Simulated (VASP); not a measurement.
Crystal: TaTi3.

```
CELL_PARAMETERS angstrom
0.00000 3.26653 3.26653
3.26653 0.00000 3.26653
3.26653 3.26653 0.00000
ATOMIC_POSITIONS crystal
Ta 0.00000 0.00000 0.00000
Ti 0.50000 0.50000 0.50000
Ti 0.75000 0.75000 0.75000
Ti 0.25000 0.25000 0.25000
```

The cell comes from a database or a generator and needn't be the stable form of this composition.

```yaml
Program: VASP 6.6.1
Task: single point
Functional: PBEsol
Potentials_or_basis: VASP PAW PBE potentials, release 64 (Ta_pv, Ti_sv)
Cutoff: 520 eV
k_mesh: 7 × 7 × 7
Occupations: fermi-dirac, width 0.05 eV
Spin: no spin polarisation
```

On this cell: pressure -5.2 GPa; largest force zero by symmetry; band gap on the k mesh none (metal or under the smearing width).

The same run follows on a disturbed copy (atoms moved at random, drawn with an rms of 0.05 Å):

```
Ta Ti
1.0
     0.00000    3.26653    3.26653
     3.26653    0.00000    3.26653
     3.26653    3.26653    0.00000
Ta Ti
1 3
Direct
  0.98967 0.00282 0.99495
  0.50006 0.50525 0.49843
  0.74941 0.75269 0.74164
  0.24836 0.25845 0.24204
```

Q: What does the disturbed cell give?

A: The energy (extrapolated to zero smearing) moves by -0.3 meV/atom; pressure -5.1 GPa; largest force 0.139 eV/Å; band gap on the k mesh none (metal or under the smearing width).

Forces in eV/Å, atoms in the order of the input:
```
Ta  -0.075 -0.056  0.063
Ti  -0.019  0.052  0.128
Ti   0.036  0.004 -0.093
Ti   0.058  0.000 -0.098
```

Stress tensor (GPa, compression positive):
```
-5.11  0.08  0.01
 0.08 -5.15  0.11
 0.01  0.11 -5.14
```

Caveats: the PAW data sets were made with another functional, which shifts forces and pressure a little.

Cost: of two timed runs behind this (PBEsol single point; inputs of 4 atoms), the shorter needed 48 s of wall time and the longer 6.9 min, on one MPI rank of AMD EPYC 9R45 (Zen 5). Launch command: `mpirun -np 1 vasp_std > vasp.out`. The hosts were shared with other jobs.
